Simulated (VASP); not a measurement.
# TePdSe (P3m1) in VASP: a series of runs

TePdSe is run at these levels: PBEsol; tasks: single point.

Program: VASP 6.6.1. These are calculated values, not measurements. Logs are shortened: lines on timing, memory, paths and dates and some standing lists are left out, and cuts for length are marked.

## (1) The cell of the first run

The structure is trigonal, space group P3m1 (No. 156). Conventional cell: a = 3.927 Å, b = 3.927 Å, c = 5.029 Å, α = 90.00°, β = 90.00°, γ = 120.00°. Within 3.5 Å of Te (site symmetry 3m) lie 3 Pd at 2.66 Å and 6 Se at 3.28 to 3.50 Å. Within 3.4 Å of Pd (site symmetry 3m) lie 3 Se at 2.60 Å and 3 Te at 2.66 Å. Se (site symmetry 3m) has 3 Pd at 2.60 Å and 6 Te at 3.28 to 3.50 Å within 3.5 Å.

## (2) Single point, PBEsol

File INCAR:

```
PREC     = Accurate       # precision mode
ENCUT    = 500            # plane-wave cutoff, eV
EDIFF    = 1E-6           # SCF threshold, eV
ISMEAR   = 0              # smearing method
SIGMA    = 0.1            # smearing width, eV
LREAL    = False          # projectors in reciprocal space
LASPH    = True           # aspherical terms in the spheres
NELM     = 120            # most SCF steps
ALGO     = Normal         # electronic algorithm
ISIF     = 2              # what is computed and relaxed
LWAVE    = False          # write WAVECAR
LCHARG   = False          # write CHGCAR
GGA      = PS             # functional
NBANDS   = 18             # bands
GGA_COMPAT= False
```

File KPOINTS:

```
Automatic mesh
0
Gamma
  9 9 6
```

File POSCAR:

```
TePdSe
1.0
    3.9274400000      0.0000000000      0.0000000000
   -1.9637200000      3.4012600000      0.0000000000
    0.0000000000      0.0000000000      5.0288900000
Te Pd Se
1 1 1
Direct
    0.0000000000      0.0000000000      0.7305500000
    0.3333333333      0.6666666667      0.0089100000
    0.6666666667      0.3333333333      0.2605400000
```

Potentials or basis: VASP PAW PBE potentials, release 64 (Te, Pd, Se).

Run with:

```console
$ cat potpaw_PBE.64/Te/POTCAR potpaw_PBE.64/Pd/POTCAR potpaw_PBE.64/Se/POTCAR > POTCAR
$ mpirun -np 1 vasp_std > vasp.out
```

OUTCAR:

```text
PREC = Accurate
   ENCUT = 500
   EDIFF = 1E-6
   ISMEAR = 0
   LREAL = False
   LASPH = True
   NELM = 120
   ISIF = 2
   GGA = PS

 ion  position               nearest neighbor table
   1  0.000  0.000  0.731-   2 2.66   2 2.66   2 2.66
   2  0.333  0.667  0.009-   3 2.60   3 2.60   3 2.60   1 2.66   1 2.66   1 2.66
   3  0.667  0.333  0.261-   2 2.60   2 2.60   2 2.60

  LATTYP: Found a hexagonal cell.
 ALAT       =     3.9274400000
 C/A-ratio  =     1.2804498605

  Lattice vectors:

 A1 = (   3.9274400000,   0.0000000000,   0.0000000000)
 A2 = (  -1.9637200000,   3.4012600000,   0.0000000000)
 A3 = (   0.0000000000,   0.0000000000,   5.0288900000)

Analysis of symmetry for initial positions (statically):
=====================================================================
 Subroutine PRICEL returns:
 Original cell was already a primitive cell.

 Routine SETGRP: Setting up the symmetry group for a
 hexagonal supercell.

 Subroutine GETGRP returns: Found  6 space group operations
 (whereof  6 operations were pure point group operations)
 out of a pool of 24 trial point group operations.

The static configuration has the point symmetry C_3v.

Analysis of symmetry for dynamics (positions and initial velocities):
=====================================================================
 Subroutine PRICEL returns:
 Original cell was already a primitive cell.

 Routine SETGRP: Setting up the symmetry group for a
 hexagonal supercell.

 Subroutine GETGRP returns: Found  6 space group operations
 (whereof  6 operations were pure point group operations)
 out of a pool of 24 trial point group operations.

The dynamic configuration has the point symmetry C_3v.

 Subroutine INISYM returns: Found  6 space group operations
 (whereof  6 operations are pure point group operations),
 and found     1 'primitive' translations

----------------------------------------------------------------------------------------

                                     Primitive cell

  volume of cell :      67.1771

  direct lattice vectors                    reciprocal lattice vectors
     3.927440000  0.000000000  0.000000000     0.254618785  0.147004345  0.000000000
    -1.963720000  3.401260000  0.000000000     0.000000000  0.294008691  0.000000000
     0.000000000  0.000000000  5.028890000     0.000000000  0.000000000  0.198851039

  length of vectors
     3.927440000  3.927437565  5.028890000     0.294008509  0.294008691  0.198851039

  position of ions in fractional coordinates (direct lattice)
     0.000000000  0.000000000  0.730550000
     0.333333333  0.666666667  0.008910000
     0.666666667  0.333333333  0.260540000

  ion indices of the primitive-cell ions
   primitive index   ion index
                 1           1
                 2           2
                 3           3

----------------------------------------------------------------------------------------

 KPOINTS: Automatic mesh

Automatic generation of k-mesh.
 Grid dimensions read from file:
 generate k-points for:    9    9    6

 Generating k-lattice:

  Cartesian coordinates                     Fractional coordinates (reciprocal lattice)
     0.028290976  0.016333816  0.000000000     0.111111111 -0.000000000  0.000000000
     0.000000000  0.032667632  0.000000000     0.000000000  0.111111111  0.000000000
     0.000000000  0.000000000  0.033141840     0.000000000  0.000000000  0.166666667

  Length of vectors
     0.032667612  0.032667632  0.033141840

  Shift w.r.t. Gamma in fractional coordinates (k-lattice)
     0.000000000  0.000000000  0.000000000

 Subroutine IBZKPT returns following result:
 ===========================================

 Found     62 irreducible k-points:

 Following reciprocal coordinates:
            Coordinates               Weight
  0.000000  0.000000  0.000000      1.000000
  0.111111  0.000000  0.000000      6.000000
  0.222222  0.000000  0.000000      6.000000
  0.333333  0.000000  0.000000      6.000000
  0.444444  0.000000  0.000000      6.000000
  0.111111  0.111111  0.000000      6.000000
[... 16 lines left out ...]
  0.222222  0.111111  0.166667     12.000000
 -0.111111  0.333333  0.166667     12.000000
 [... further k-points ...]
   k-points           NKPTS =     62   k-points in BZ     NKDIM =     62   number of bands    NBANDS=     18
   number of dos      NEDOS =    301   number of ions     NIONS =      3
   total plane-waves  NPLWV =  36000
   dimension x,y,z NGX =    30 NGY =   30 NGZ =   40
   dimension x,y,z NGXF=    60 NGYF=   60 NGZF=   80
   ions per type =               1   1   1
   NGX,Y,Z   is equivalent  to a cutoff of  12.70, 12.70, 13.22 a.u.
   NGXF,Y,Z  is equivalent  to a cutoff of  25.40, 25.40, 26.45 a.u.
 SYSTEM =  unknown system
   PREC   = accura    normal or accurate (medium, high low for compatibility)
   ISTART =      0    job   : 0-new  1-cont  2-samecut
   ICHARG =      2    charge: 1-file 2-atom 10-const
   ISPIN  =      1    spin polarized calculation?
   LNONCOLLINEAR =      F non collinear calculations
   LSORBIT =      F    spin-orbit coupling
   LASPH  =      T    aspherical Exc in radial PAW
   ENCUT  =  500.0 eV  36.75 Ry    6.06 a.u.   7.16  7.16  9.17*2*pi/ulx,y,z
   NELM   =    120;   NELMIN=  2; NELMDL= -5     # of ELM steps
   EDIFF  = 0.1E-05   stopping-criterion for ELM
   LREAL  =      F    real-space projection
   EDIFFG = 0.1E-04   stopping-criterion for IOM
   NSW    =      0    number of steps for IOM
   IBRION =     -1    ionic relax: 0-MD 1-quasi-New 2-CG
   NFREE  =      0    steps in history (QN), initial steepest desc. (CG)
   ISIF   =      2    stress and relaxation
   ISYM   =      2    0-nonsym 1-usesym 2-fastsym
   POTIM  = 0.5000    time-step for ionic-motion
   TEBEG  =    0.0;   TEEND  =   0.0 temperature during run
   PSTRESS=    0.0 pullay stress
   NELECT =      22.0000    total number of electrons
   NUPDOWN=      -1.0000    fix difference up-down
   EMIN   =  10.00;   EMAX   =-10.00  energy-range for DOS
   EFERMI =   0.00;   METHOD = LEGACY
   ISMEAR =     0;   SIGMA  =   0.10  broadening in eV -4-tet -1-fermi 0-gaus
   EFERMI_NEDOS =   21; number of points for ismear=-14 and -15
   IALGO  =     38    algorithm
   IMIX   =      4    mixing-type and parameters
     AMIX     =   0.40;   BMIX     =  1.00
     AMIX_MAG =   1.60;   BMIX_MAG =  1.00
  volume/ion in A,a.u.               =      22.39       151.11
  Fermi-wavevector in a.u.,A,eV,Ry     =   1.128432  2.132426 17.325084  1.273358
  Thomas-Fermi vector in A             =   2.265122
   LORBIT       =      0    0 simple, 1 ext, 2 COOP (PROOUT), +10 PAW based schemes
   GGA     = PS    functional components
   LHFCALC =     F    Hartree Fock is set to
   AEXX    =    0.0000 exact exchange contribution
   IVDW    =     0    specifies the selected vdW correction
   LEPSILON=     F    determine dielectric tensor
   LRPA    =     F    only Hartree local field effects (RPA)
 non-spin polarized calculation
 Gauss-broadening in eV      SIGMA  =   0.10
  energy-cutoff  :      500.00
  volume of cell :       67.18
 maximum number of plane-waves:      1729
 NGX is ok and might be reduce to    30
   NGX = 15   NGY = 15   NGZ = 19

 number of electron      21.9999997 magnetization

 Free energy of the ion-electron system (eV)
  ---------------------------------------------------
  ext. energy  EPLUGINS =         0.00000000
  ---------------------------------------------------
  free energy    TOTEN  =       -14.39346832 eV

  energy without entropy =      -14.39006543  energy(sigma->0) =      -14.39176688

 E-fermi :   6.8730     XC(G=0): -10.6843

 val. band max:        6.7880830249   @ k =   0.1111   0.0000   0.5000
 cond. band min:       6.9382340056   @ k =  -0.1111   0.3333   0.3333
 fundamental gap:      0.1501509807
 Fermi energy:         6.8729970689

 k-point     1 :       0.0000    0.0000    0.0000
  band No.  band energies     occupation
      1      -7.3316      2.00000
      2      -4.1424      2.00000
      3       0.8223      2.00000
      4       1.8129      2.00000
      5       1.8129      2.00000
      6       3.6094      2.00000
[... 10 lines left out ...]
     17      13.9331      0.00000
     18      16.9467      0.00000

 k-point     2 :       0.1111    0.0000    0.0000
  band No.  band energies     occupation
      1      -7.2260      2.00000
      2      -4.1802      2.00000
      3       0.9706      2.00000
      4       1.8771      2.00000
      5       1.8968      2.00000
      6       3.5032      2.00000
[... 10 lines left out ...]
     17      14.2477      0.00000
     18      16.0587      0.00000

 k-point     3 :       0.2222    0.0000    0.0000
  band No.  band energies     occupation
      1      -6.9334      2.00000
      2      -4.2819      2.00000
      3       1.3873      2.00000
      4       2.0494      2.00000
      5       2.1138      2.00000
      6       3.0354      2.00000
[... 10 lines left out ...]
     17      14.6783      0.00000
     18      14.8787      0.00000

 k-point     4 :       0.3333    0.0000    0.0000
  band No.  band energies     occupation
      1      -6.5393      2.00000
      2      -4.4175      2.00000
      3       1.7800      2.00000
      4       2.0060      2.00000
      5       2.2571      2.00000
      6       2.8313      2.00000
[... 10 lines left out ...]
     17      14.2190      0.00000
     18      15.2107      0.00000

 k-point     5 :       0.4444    0.0000    0.0000
  band No.  band energies     occupation
      1      -6.2241      2.00000
      2      -4.5327      2.00000
      3       1.1622      2.00000
      4       2.3822      2.00000
      5       2.5182      2.00000
      6       3.4106      2.00000
[... 10 lines left out ...]
     17      13.8581      0.00000
     18      16.8712      0.00000

 k-point     6 :       0.1111    0.1111    0.0000
  band No.  band energies     occupation
      1      -7.0266      2.00000
      2      -4.2487      2.00000
      3       1.2515      2.00000
      4       1.9968      2.00000
      5       2.0535      2.00000
      6       3.3341      2.00000
[... 10 lines left out ...]
     17      14.7568      0.00000
     18      15.0292      0.00000

 k-point     7 :       0.2222    0.1111    0.0000
  band No.  band energies     occupation
      1      -6.6811      2.00000
      2      -4.3598      2.00000
      3       1.7255      2.00000
      4       2.1789      2.00000
      5       2.2245      2.00000
      6       2.7037      2.00000
[... 10 lines left out ...]
     17      14.6032      0.00000
     18      15.5021      0.00000

 k-point     8 :       0.3333    0.1111    0.0000
  band No.  band energies     occupation
      1      -6.3181      2.00000
      2      -4.4724      2.00000
      3       1.4857      2.00000
      4       2.1179      2.00000
      5       2.5100      2.00000
      6       2.9071      2.00000
[... 10 lines left out ...]
     17      15.3108      0.00000
     18      15.4182      0.00000
[... 229 lines left out ...]
     17      15.1268      0.00000
     18      15.9084      0.00000

 k-point    20 :       0.4444    0.0000    0.1667
  band No.  band energies     occupation
      1      -6.1842      2.00000
      2      -4.5566      2.00000
      3       1.0986      2.00000
      4       2.3330      2.00000
      5       2.4393      2.00000
      6       3.2071      2.00000
[... 10 lines left out ...]
     17      15.1223      0.00000
     18      16.6523      0.00000

 k-point    21 :       0.0000    0.4444    0.1667
  band No.  band energies     occupation
      1      -6.2089      2.00000
      2      -4.4897      2.00000
      3       0.9379      2.00000
      4       1.9777      2.00000
      5       2.2478      2.00000
      6       3.5442      2.00000
[... 10 lines left out ...]
     17      15.2878      0.00000
     18      16.7998      0.00000

 k-point    22 :       0.1111    0.1111    0.1667
  band No.  band energies     occupation
      1      -6.9277      2.00000
      2      -4.4682      2.00000
      3       1.2708      2.00000
      4       1.9855      2.00000
      5       2.3324      2.00000
      6       3.1921      2.00000
[... 10 lines left out ...]
     17      14.3983      0.00000
     18      15.1859      0.00000

 k-point    23 :       0.2222    0.1111    0.1667
  band No.  band energies     occupation
      1      -6.5978      2.00000
      2      -4.5046      2.00000
      3       1.5186      2.00000
      4       2.1562      2.00000
      5       2.4941      2.00000
      6       2.9283      2.00000
[... 10 lines left out ...]
     17      14.8067      0.00000
     18      15.5732      0.00000

 k-point    24 :      -0.1111    0.3333    0.1667
  band No.  band energies     occupation
      1      -6.6123      2.00000
      2      -4.4554      2.00000
      3       1.3433      2.00000
      4       2.0405      2.00000
      5       2.3071      2.00000
      6       2.8022      2.00000
[... 10 lines left out ...]
     17      14.6771      0.00000
     18      15.9471      0.00000

 [... further k-points ...]

------------------------ aborting loop because EDIFF is reached ----------------------------------------

  FORCE on cell =-STRESS in cart. coord.  units (eV):
  Direction    XX          YY          ZZ          XY          YZ          ZX
  --------------------------------------------------------------------------------------
  -------------------------------------------------------------------------------------
  Total       -1.1597703     -1.1597684     -1.4768477     -0.0000000      0.0000000      0.0000000
  in kB      -27.6605645    -27.6605188    -35.2228719     -0.0000000      0.0000000      0.0000000
  external PRESSURE =     -30.1813184 kB  Pullay stress =       0.0000000 kB

 VOLUME and BASIS-vectors are now :
 -----------------------------------------------------------------------------
  energy-cutoff  :      500.00
  volume of cell :       67.18
      direct lattice vectors                 reciprocal lattice vectors
     3.927440000  0.000000000  0.000000000     0.254618785  0.147004345  0.000000000
    -1.963720000  3.401260000  0.000000000     0.000000000  0.294008691  0.000000000
     0.000000000  0.000000000  5.028890000     0.000000000  0.000000000  0.198851039

 POSITION                                       TOTAL-FORCE (eV/Angst)
 -----------------------------------------------------------------------------------
      0.00000      0.00000      3.67386        -0.000000     -0.000000      0.032651
     -0.00000      2.26751      0.04481         0.000000      0.000000      0.087270
      1.96372      1.13375      1.31023         0.000000     -0.000000     -0.119921
 -----------------------------------------------------------------------------------
    total drift:                               -0.000000      0.000009     -0.000161

  FREE ENERGIE OF THE ION-ELECTRON SYSTEM (eV)
  ---------------------------------------------------
  free  energy   TOTEN  =       -14.3934683246 eV

  energy  without entropy=      -14.3900654291  energy(sigma->0) =      -14.39176688
```

Wall time 96 s (1 thread of Intel Xeon (Emerald Rapids), shared host); peak memory 0.24 GiB.

What came out:

* Free energy: -14.3935 eV
* Pressure: -3.0 GPa
* Largest force: 0.120 eV/Å
* Band gap on the k mesh: zero (bands 11 and 12 overlap by 1.52 eV)

Forces on the atoms (eV/Å):
```
Te   0.000  0.000  0.033
Pd   0.000  0.000  0.087
Se   0.000  0.000 -0.120
```

Caveat: the cell stands under tension; the PAW data sets were made with another functional, which shifts forces and pressure a little; spin-orbit coupling is left out, which moves the levels of the heavy elements.

## (3) Single point, PBEsol

This run uses another cell than the first one, of 21.27 Å³/atom.

File INCAR:

```
SYSTEM = TePdSe
  PREC = Accurate
  ENCUT = 500
  EDIFF = 1E-6
  ISMEAR = 0
  SIGMA = 0.1
  LREAL = .False.
  LASPH = .True.
  NELM = 120
  ALGO = Normal
  ISIF = 2
  LWAVE = .False.
  LCHARG = .False.
  GGA = PS
  NBANDS = 18
  GGA_COMPAT = .False.
```

File KPOINTS:

```
regular mesh
0
Gamma
  9 9 6
  0 0 0
```

File POSCAR:

```
TePdSe
1.0
    3.8608603581      0.0000000000      0.0000000000
   -1.9304301791      3.3436003864      0.0000000000
    0.0000000000      0.0000000000      4.9436381068
Te Pd Se
1 1 1
Direct
    0.0000000000      0.0000000000      0.7305500000
    0.3333333333      0.6666666667      0.0089100000
    0.6666666667      0.3333333333      0.2605400000
```

Potentials or basis: VASP PAW PBE potentials, release 64 (Te, Pd, Se).

Run with:

```console
$ cat potpaw_PBE.64/Te/POTCAR potpaw_PBE.64/Pd/POTCAR potpaw_PBE.64/Se/POTCAR > POTCAR
$ mpirun -np 1 vasp_std > vasp.out
```

Run time: 68 s. Hardware: 1 thread of Intel Xeon (Emerald Rapids), shared host; peak memory 0.23 GiB.

Results (log left out):

| Property | Result |
| --- | --- |
| Free energy | -14.4049 eV |
| Pressure | 2.3 GPa |
| Largest force | 0.419 eV/Å |
| Band gap on the k mesh | zero (bands 11 and 12 overlap by 1.58 eV) |

Forces on the atoms (eV/Å):
```
Te   0.000  0.000 -0.419
Pd   0.000  0.000  0.199
Se   0.000  0.000  0.220
```

Stress tensor (GPa, compression positive):
```
2.94 0.00 0.00
0.00 2.94 0.00
0.00 0.00 0.90
```

Levels at points of the mesh, in eV from the Fermi level:
| k point | band 8 | band 9 | band 10 | band 11 | band 12 | band 13 | band 14 | band 15 |
| --- | --- | --- | --- | --- | --- | --- | --- | --- |
| (0.00, 0.00, 0.00) | -2.33 | -0.32 | -0.32 | 1.02 | 1.02 | 1.66 | 3.18 | 5.58 |
| (0.00, 0.00, 0.50) | -2.34 | -1.06 | -1.06 | -0.96 | 2.18 | 2.18 | 5.11 | 6.27 |

Caveat: the PAW data sets were made with another functional, which shifts forces and pressure a little; spin-orbit coupling is left out, which moves the levels of the heavy elements.

## (4) Single point, PBEsol

This run uses another cell than the first one, of 20.15 Å³/atom.

File INCAR:

```
SYSTEM = TePdSe
PREC     = Accurate       ! precision mode
ENCUT    = 500            ! plane-wave cutoff, eV
EDIFF    = 1E-6           ! SCF threshold, eV
ISMEAR   = 0              ! smearing method
SIGMA    = 0.1            ! smearing width, eV
LREAL    = .FALSE.        ! projectors in reciprocal space
LASPH    = .TRUE.         ! aspherical terms in the spheres
NELM     = 120            ! most SCF steps
ALGO     = Normal         ! electronic algorithm
ISIF     = 2              ! what is computed and relaxed
LWAVE    = .FALSE.        ! write WAVECAR
LCHARG   = .FALSE.        ! write CHGCAR
GGA      = PS             ! functional
NBANDS   = 18             ! bands
GGA_COMPAT= .FALSE.
```

File KPOINTS:

```
Automatic mesh
0
G
  9 9 6
  0 0 0
```

File POSCAR:

```
TePdSe
1.0
    3.7919016287      0.0000000000      0.0000000000
   -1.8959508143      3.2838804243      0.0000000000
    0.0000000000      0.0000000000      4.8553399113
Te Pd Se
1 1 1
Direct
    0.0000000000      0.0000000000      0.7305500000
    0.3333333333      0.6666666667      0.0089100000
    0.6666666667      0.3333333333      0.2605400000
```

Run with:

```console
$ cat potpaw_PBE.64/Te/POTCAR potpaw_PBE.64/Pd/POTCAR potpaw_PBE.64/Se/POTCAR > POTCAR
$ mpirun -np 1 vasp_std > vasp.out
```

It took 58 s on 1 thread of Intel Xeon 8481C, shared host; peak memory 0.23 GiB.

It converged, with:

```
Free energy            : -14.2874 eV
Pressure               : 9.4 GPa
Largest force          : 0.990 eV/Å
Band gap on the k mesh : zero (bands 11 and 12 overlap by 1.65 eV)
```

Forces on the atoms (eV/Å):
```
Te   0.000  0.000 -0.990
Pd   0.000  0.000  0.338
Se   0.000  0.000  0.652
```

Stress tensor (GPa, compression positive):
```
10.64  0.00  0.00
 0.00 10.64  0.00
 0.00  0.00  6.87
```

Levels at points of the mesh, in eV from the Fermi level:
| k point | band 9 | band 10 | band 11 | band 12 | band 13 | band 14 |
| --- | --- | --- | --- | --- | --- | --- |
| (0.00, 0.00, 0.00) | -0.37 | -0.37 | 1.07 | 1.07 | 1.78 | 3.00 |
| (0.00, 0.00, 0.50) | -1.16 | -1.16 | -0.91 | 2.33 | 2.33 | 5.09 |

Caveat: the cell stands under pressure; the PAW data sets were made with another functional, which shifts forces and pressure a little; spin-orbit coupling is left out, which moves the levels of the heavy elements.

(Part 1 of 2 ends here.)

The gap in the log of VASP goes by the Fermi energy; the results here count the filled bands.